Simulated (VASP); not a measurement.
# Pt8S15 (a cell with a defect) in VASP: electric field gradients with HSE06

Aim: the electric field gradients of Pt8S15 (a cell with a defect) with HSE06.

Everything below comes from runs of VASP 6.6.1. Logs are shortened: lines on timing, memory, paths and dates and some standing lists are left out, and cuts for length are marked.

## (1) The cell of the first run

The cell holds a defect, 23 atoms: a = 7.142 Å, b = 7.142 Å, c = 9.541 Å, α = 90.00°, β = 90.00°, γ = 120.00°.

## (2) Electric field gradients, HSE06, collinear spin

POSCAR reads:

```
Pt8S15
1.0
    7.1418453620      0.0000000000      0.0000000000
   -3.5709226810      6.1850195134      0.0000000000
    0.0000000000      0.0000000000      9.5411745428
Pt S
8 15
Direct
   -0.0014268972     -0.0004064827      0.0035867193
   -0.0011882975     -0.0005889143      0.5031114370
   -0.0013209380      0.4996424507      0.0039252528
    0.0081364277      0.5040731453      0.4995987864
    0.4985208454     -0.0005171848      0.0039248145
    0.4941502504     -0.0098954349      0.4995944812
    0.4985232040      0.4996415616      0.0039232634
    0.4941262135      0.5040801716      0.4995926168
    0.3299762803      0.1650041313      0.3847673094
    0.1655005005      0.3334268432      0.1210442798
    0.3327377187      0.1666639251      0.8872110971
    0.1710477987      0.3438980689      0.6130130359
    0.1654858174      0.8326757442      0.1210417412
    0.3319051352      0.6662552705      0.8891594048
    0.1710617878      0.8271742229      0.6130139601
    0.8332299968      0.1650037913      0.3847651291
    0.6652439449      0.3329183113      0.1184455862
    0.8314949120      0.1666754224      0.8872004845
    0.6654607336      0.3327555602      0.5914901305
    0.8332248634      0.6682491222      0.3847616025
    0.6647373429      0.8326659227      0.1210460039
    0.8315016307      0.6654291354      0.8872099049
    0.6543073918      0.8271737287      0.6130084500
```

INCAR.step1 reads:

```
SYSTEM = Pt8S15
ALGO = Normal
EDIFF = 1E-5
ENCUT = 520
GGA = PE
ISIF = 2
ISMEAR = -1
ISPIN = 2
LASPH = .TRUE.
LCHARG = .FALSE.
LMAXMIX = 4
LORBIT = 11
LREAL = Auto
LUSENCCL = .FALSE.
LWAVE = .TRUE.
MAGMOM = -0.01 -0.01 -0.01 0.01 -0.01 0.01 -0.01 0.01 0.09 0.03 0.04 0.03 0.03 0.04 0.03 0.09 0.05 0.04 0.17 0.09 0.03 0.04 0.03
NBANDS = 106
NELECT = 169.0
NELM = 150
NUPDOWN = 1.0
PREC = Accurate
SIGMA = 0.01
```

INCAR.step2 reads:

```
SYSTEM = Pt8S15
ALGO = Normal
EDIFF = 1E-8
ENCUT = 520
GGA = PE
HFSCREEN = 0.2079
ISIF = 2
ISMEAR = -1
ISPIN = 2
ISTART = 1
LASPH = .TRUE.
LCHARG = .FALSE.
LEFG = .TRUE.
LHFCALC = .TRUE.
LMAXMIX = 4
LORBIT = 11
LREAL = Auto
LUSENCCL = .FALSE.
LWAVE = .FALSE.
MAGMOM = -0.01 -0.01 -0.01 0.01 -0.01 0.01 -0.01 0.01 0.09 0.03 0.04 0.03 0.03 0.04 0.03 0.09 0.05 0.04 0.17 0.09 0.03 0.04 0.03
NBANDS = 106
NELECT = 169.0
NELM = 150
NUPDOWN = 1.0
PREC = Accurate
PRECFOCK = Fast
SIGMA = 0.01
```

KPOINTS reads:

```
k-points
0
G
  1 1 1
  0 0 0
```

Potentials or basis: VASP PAW PBE potentials, release 64 (Pt, S).

The run is started by

```
> cat potpaw_PBE.64/Pt/POTCAR potpaw_PBE.64/S/POTCAR > POTCAR
> cp INCAR.step1 INCAR
> mpirun -np 1 vasp_std > vasp.out
> cp INCAR.step2 INCAR
> mpirun -np 1 vasp_std > vasp.out
```

OUTCAR:

```text
SYSTEM = Pt8S15
   EDIFF = 1E-8
   ENCUT = 520
   GGA = PE
   HFSCREEN = 0.2079
   ISIF = 2
   ISMEAR = -1
   ISPIN = 2
   ISTART = 1
   LASPH = .TRUE.
   LHFCALC = .TRUE.
   LORBIT = 11
   LREAL = Auto
   NELECT = 169.0
   NELM = 150
   NUPDOWN = 1.0
   PREC = Accurate
   PRECFOCK = Fast

 ion  position               nearest neighbor table
   1  0.999  1.000  0.004-  11 2.35  22 2.35  18 2.35  13 2.35  10 2.35  21 2.35
   2  0.999  0.999  0.503-   9 2.34  20 2.34  16 2.34  12 2.37  15 2.37  23 2.37
   3  0.999  0.500  0.004-  14 2.33  17 2.33  22 2.34  18 2.34  13 2.34  10 2.34
   4  0.008  0.504  0.500-  12 2.27  15 2.27  19 2.29  16 2.37  20 2.37   8 3.47   6 3.47
   5  0.499  0.999  0.004-  14 2.33  17 2.33  11 2.34  18 2.34  13 2.34  21 2.34
   6  0.494  0.990  0.500-  23 2.27  15 2.27  19 2.29   9 2.37  16 2.37   8 3.47   4 3.47
   7  0.499  0.500  0.004-  14 2.33  17 2.33  11 2.34  22 2.34  10 2.34  21 2.34
   8  0.494  0.504  0.500-  12 2.27  23 2.27  19 2.29   9 2.37  20 2.37   4 3.47   6 3.47
   9  0.330  0.165  0.385-   2 2.34   6 2.37   8 2.37
  10  0.166  0.333  0.121-   7 2.34   3 2.34   1 2.35
  11  0.333  0.167  0.887-   5 2.34   7 2.34   1 2.35
  12  0.171  0.344  0.613-   8 2.27   4 2.27   2 2.37
  13  0.165  0.833  0.121-   3 2.34   5 2.34   1 2.35
  14  0.332  0.666  0.889-   3 2.33   5 2.33   7 2.33
  15  0.171  0.827  0.613-   6 2.27   4 2.27   2 2.37
  16  0.833  0.165  0.385-   2 2.34   4 2.37   6 2.37
  17  0.665  0.333  0.118-   3 2.33   5 2.33   7 2.33
  18  0.831  0.167  0.887-   3 2.34   5 2.34   1 2.35
  19  0.665  0.333  0.591-   6 2.29   8 2.29   4 2.29
  20  0.833  0.668  0.385-   2 2.34   4 2.37   8 2.37
  21  0.665  0.833  0.121-   7 2.34   5 2.34   1 2.35
  22  0.832  0.665  0.887-   3 2.34   7 2.34   1 2.35
  23  0.654  0.827  0.613-   6 2.27   8 2.27   2 2.37

  LATTYP: Found a hexagonal cell.
 ALAT       =     7.1418453620
 C/A-ratio  =     1.3359536729

  Lattice vectors:

 A1 = (   7.1418453620,   0.0000000000,   0.0000000000)
 A2 = (  -3.5709226810,   6.1850195134,   0.0000000000)
 A3 = (   0.0000000000,   0.0000000000,   9.5411745428)

Analysis of symmetry for initial positions (statically):
=====================================================================
 Subroutine PRICEL returns:
 Original cell was already a primitive cell.

 Routine SETGRP: Setting up the symmetry group for a
 hexagonal supercell.

 Subroutine GETGRP returns: Found  1 space group operations
 (whereof  1 operations were pure point group operations)
 out of a pool of 24 trial point group operations.

The static configuration has the point symmetry C_1 .

Analysis of symmetry for dynamics (positions and initial velocities):
=====================================================================
 Subroutine PRICEL returns:
 Original cell was already a primitive cell.

 Routine SETGRP: Setting up the symmetry group for a
 hexagonal supercell.

 Subroutine GETGRP returns: Found  1 space group operations
 (whereof  1 operations were pure point group operations)
 out of a pool of 24 trial point group operations.

The dynamic configuration has the point symmetry C_1 .

Analysis of structural, dynamic, and magnetic symmetry:
=====================================================================
 Subroutine PRICEL returns:
 Original cell was already a primitive cell.

 Routine SETGRP: Setting up the symmetry group for a
 hexagonal supercell.

 Subroutine GETGRP returns: Found  1 space group operations
 (whereof  1 operations were pure point group operations)
 out of a pool of 24 trial point group operations.

The overall configuration has the point symmetry C_1 .

 Subroutine INISYM returns: Found  1 space group operations
 (whereof  1 operations are pure point group operations),
 and found     1 'primitive' translations

----------------------------------------------------------------------------------------

                                     Primitive cell

[... 158 lines left out ...]
  ext. energy  EPLUGINS =         0.00000000
  ---------------------------------------------------
  free energy    TOTEN  =      -155.84587151 eV

  energy without entropy =     -155.84587151  energy(sigma->0) =     -155.84587151

 E-fermi :   5.7284     XC(G=0):  -8.7186

 val. band max:        6.2055955536   @ k =   0.0000   0.0000   0.0000
 cond. band min:       7.0736238654   @ k =   0.0000   0.0000   0.0000
 fundamental gap:      0.8680283119
 Fermi energy:         6.5174206405

 spin component 1

 k-point     1 :       0.0000    0.0000    0.0000
  band No.  band energies     occupation
      1     -11.1424      1.00000
      2     -10.6183      1.00000
      3      -9.5007      1.00000
      4      -8.9915      1.00000
      5      -8.9914      1.00000
      6      -8.6983      1.00000
[... 88 lines left out ...]
     95       9.5058      0.00000
     96       9.7267      0.00000
 Fermi energy:         5.7283531452

 spin component 2

 k-point     1 :       0.0000    0.0000    0.0000
  band No.  band energies     occupation
      1     -10.9944      1.00000
      2     -10.5254      1.00000
      3      -9.2763      1.00000
      4      -8.9073      1.00000
      5      -8.9070      1.00000
      6      -8.6263      1.00000
[... 88 lines left out ...]
     95       9.5900      0.00000
     96       9.7392      0.00000
 [bands above 96 left out]

------------------------ aborting loop because EDIFF is reached ----------------------------------------

  FORCE on cell =-STRESS in cart. coord.  units (eV):
  Direction    XX          YY          ZZ          XY          YZ          ZX
  --------------------------------------------------------------------------------------
  -------------------------------------------------------------------------------------
  Total      -17.2259061    -17.2712703      3.0068932     -0.0405968     -0.0054684     -0.0253530
  in kB      -65.4846184    -65.6570711     11.4307632     -0.1543295     -0.0207883     -0.0963798
  external PRESSURE =     -39.9036421 kB  Pullay stress =       0.0000000 kB

 VOLUME and BASIS-vectors are now :
 -----------------------------------------------------------------------------
  energy-cutoff  :      520.00
  volume of cell :      421.46
      direct lattice vectors                 reciprocal lattice vectors
     7.141845362  0.000000000  0.000000000     0.140019834  0.080840489 -0.000000000
    -3.570922681  6.185019513  0.000000000     0.000000000  0.161680977  0.000000000
     0.000000000  0.000000000  9.541174543     0.000000000 -0.000000000  0.104808899

 POSITION                                       TOTAL-FORCE (eV/Angst)
 -----------------------------------------------------------------------------------
      3.56218      6.18251      0.03422        -0.000113     -0.000977      0.018210
      3.56454      6.18138      4.80027        -0.000360      0.000682     -0.049126
      5.34823      3.09030      0.03745        -0.006841     -0.003669      0.003846
     -1.74190      3.11770      4.76676        -0.039289     -0.022635      0.007801
     -0.00872      6.18182      0.03745        -0.000714      0.007374      0.003604
     -0.00644      6.12382      4.76672         0.001557      0.046892      0.010397
[... 15 lines left out ...]
      3.56226      4.11569      8.46502         0.001133     -0.013601      0.095467
      1.71919      5.11609      5.84882         0.026367      0.015911     -0.084531
 -----------------------------------------------------------------------------------
    total drift:                               -0.002259      0.000532      0.012749

  FREE ENERGIE OF THE ION-ELECTRON SYSTEM (eV)
  ---------------------------------------------------
  free  energy   TOTEN  =      -155.8458715055 eV

  energy  without entropy=     -155.8458715055  energy(sigma->0) =     -155.84587151

 Electric field gradients (V/A^2)
---------------------------------------------------------------------
 ion       V_xx      V_yy      V_zz      V_xy      V_xz      V_yz
---------------------------------------------------------------------
   1     -74.506   -74.539   149.045    -0.018    -0.014    -0.002
   2     -61.939   -61.988   123.928     0.012    -0.028    -0.042
   3     -78.665   -69.131   147.796    -8.198     8.918     5.184
   4      51.395  -155.345   103.950   178.944  -209.514  -121.030
   5     -64.412   -83.383   147.795     0.057    -0.074   -10.317
   6    -258.660   154.694   103.966    -0.010     0.029   242.031
[... 15 lines left out ...]
  22      22.899    24.346   -47.245    -0.021     0.028     0.193
  23      27.684    39.397   -67.081   -10.151     3.516     2.025
---------------------------------------------------------------------

 Electric field gradients after diagonalization (V/A^2)
 (convention: |V_zz| > |V_xx| > |V_yy|)
----------------------------------------------------------------------
 ion       V_xx      V_yy      V_zz     asymmetry (V_yy - V_xx)/ V_zz
----------------------------------------------------------------------
   1     -74.547   -74.498   149.045       0.000
   2     -61.991   -61.936   123.928       0.000
   3     -83.840   -64.415   148.255       0.131
   4    -258.631  -113.970   372.601       0.388
   5     -83.843   -64.412   148.255       0.131
   6    -258.660  -114.027   372.686       0.388
[... 15 lines left out ...]
  22      24.346    22.899   -47.245       0.031
  23      45.259    22.006   -67.266       0.346
----------------------------------------------------------------------

           NMR quadrupolar parameters

 Cq : quadrupolar parameter    Cq=e*Q*V_zz/h
 eta: asymmetry parameters     (V_yy - V_xx)/ V_zz
 Q  : nuclear electric quadrupole moment in mb (millibarn)
----------------------------------------------------------------------
 ion       Cq(MHz)       eta       Q (mb)
----------------------------------------------------------------------
   1       0.360       0.000       1.000
   2       0.300       0.000       1.000
   3       0.358       0.131       1.000
   4       0.901       0.388       1.000
   5       0.358       0.131       1.000
   6       0.901       0.388       1.000
[... 15 lines left out ...]
  22      -0.114       0.031       1.000
  23      -0.163       0.346       1.000
----------------------------------------------------------------------

 total charge

# of ion       s       p       d       tot
------------------------------------------
    1        0.779   0.840   8.012   9.631
    2        0.784   0.826   8.012   9.623
    3        0.793   0.861   8.012   9.666
    4        0.778   0.750   8.092   9.620
    5        0.793   0.861   8.012   9.666
    6        0.778   0.750   8.092   9.620
[... 15 lines left out ...]
   22        1.354   2.295   0.000   3.649
   23        1.355   2.293   0.000   3.648
--------------------------------------------------
tot         26.682  40.669  64.335 131.686

 magnetization (x)

# of ion       s       p       d       tot
------------------------------------------
    1        0.000  -0.001  -0.008  -0.009
    2       -0.002  -0.002  -0.009  -0.012
    3       -0.001  -0.002  -0.012  -0.016
    4       -0.002  -0.005   0.009   0.002
    5       -0.001  -0.002  -0.012  -0.016
    6       -0.002  -0.005   0.009   0.002
[... 15 lines left out ...]
   22        0.001   0.036   0.000   0.037
   23        0.000   0.023   0.000   0.023
--------------------------------------------------
tot          0.016   0.682  -0.028   0.670
```

Run time: 8.6 min. Hardware: 1 × NVIDIA H100 80GB with 1 thread of AMD EPYC 7R13 (Zen 3), shared host; peak memory 1.5 GiB.

What came out:

```
Free energy                                           : -155.8459 eV
Largest force                                         : 0.121 eV/Å
Net moment                                            : 1.00 μB per cell
Site moments                                          : Pt -0.01, -0.02, +0.00 (each value once); S +0.08, +0.03, +0.04, +0.02, +0.05, +0.16 (each value once) μB
Largest electric field gradient by atom               : Pt +149.0, +123.9, +148.3, +372.6, +372.7 (each value once); S +39.8, -44.3, -47.2, -67.3, -44.2, -44.9, -48.4, -299.5 (each value once) V/Å²
Valence electrons inside the program's atomic spheres : Pt 9.63, 9.62, 9.67, 9.66 (each value once); S 3.63, 3.64, 3.65, 3.66, 3.55 (each value once)
```

Forces in eV/Å, atoms in the order of the input:
```
Pt   0.000 -0.001  0.018
Pt   0.000  0.001 -0.049
Pt  -0.007 -0.004  0.004
Pt  -0.039 -0.023  0.008
Pt  -0.001  0.007  0.004
Pt   0.002  0.047  0.010
Pt   0.005 -0.003  0.003
Pt   0.044 -0.023  0.010
S   -0.014 -0.007  0.119
S    0.000  0.035 -0.099
S    0.013  0.007  0.096
S   -0.001 -0.032 -0.086
S    0.030 -0.017 -0.099
S    0.001  0.001  0.109
S   -0.029  0.016 -0.086
S    0.013 -0.008  0.119
S   -0.001  0.000 -0.104
S   -0.010  0.007  0.097
S    0.000  0.000 -0.106
S   -0.001  0.015  0.120
S   -0.029 -0.018 -0.100
S    0.001 -0.014  0.095
S    0.026  0.016 -0.085
```

Electric field gradients, principal values (V/Å²):
```
atom     least    middle  greatest (by size)
1 Pt   -74.498   -74.547             149.045
2 Pt   -61.936   -61.991             123.928
3 Pt   -64.415   -83.840             148.255
4 Pt  -113.970  -258.631             372.601
5 Pt   -64.412   -83.843             148.255
6 Pt  -114.027  -258.660             372.686
7 Pt   -64.462   -83.791             148.254
8 Pt  -114.004  -258.629             372.633
 9 S    -6.699   -33.119              39.818
10 S    20.791    23.511             -44.302
11 S    22.902    24.348             -47.250
12 S    22.002    45.259             -67.261
13 S    20.776    23.474             -44.250
14 S    22.438    22.475             -44.913
15 S    22.034    45.238             -67.272
16 S    -6.630   -33.162              39.791
17 S    24.184    24.224             -48.409
18 S    22.877    24.319             -47.196
19 S   149.768   149.776            -299.544
20 S    -6.683   -33.125              39.809
21 S    20.789    23.516             -44.305
22 S    22.899    24.346             -47.245
23 S    22.006    45.259             -67.266
```

Caveat: the k points lie up to 1.02 Å⁻¹ apart, too coarse for converged energies, forces and pressures; the cell carries a net charge on a neutralising background, which shifts energy and pressure; the cell is charged against a uniform background, so pressure and absolute levels hang on convention; without QUAD_EFG the Cq values of the log hold for a quadrupole moment of 1 mb, not for the nuclei; the PAW data sets were made with another functional, which shifts forces and pressure a little; spin-orbit coupling is left out, which moves the levels of the heavy elements; the total moment is fixed, so each spin has its own Fermi level and the state may be an excited one.
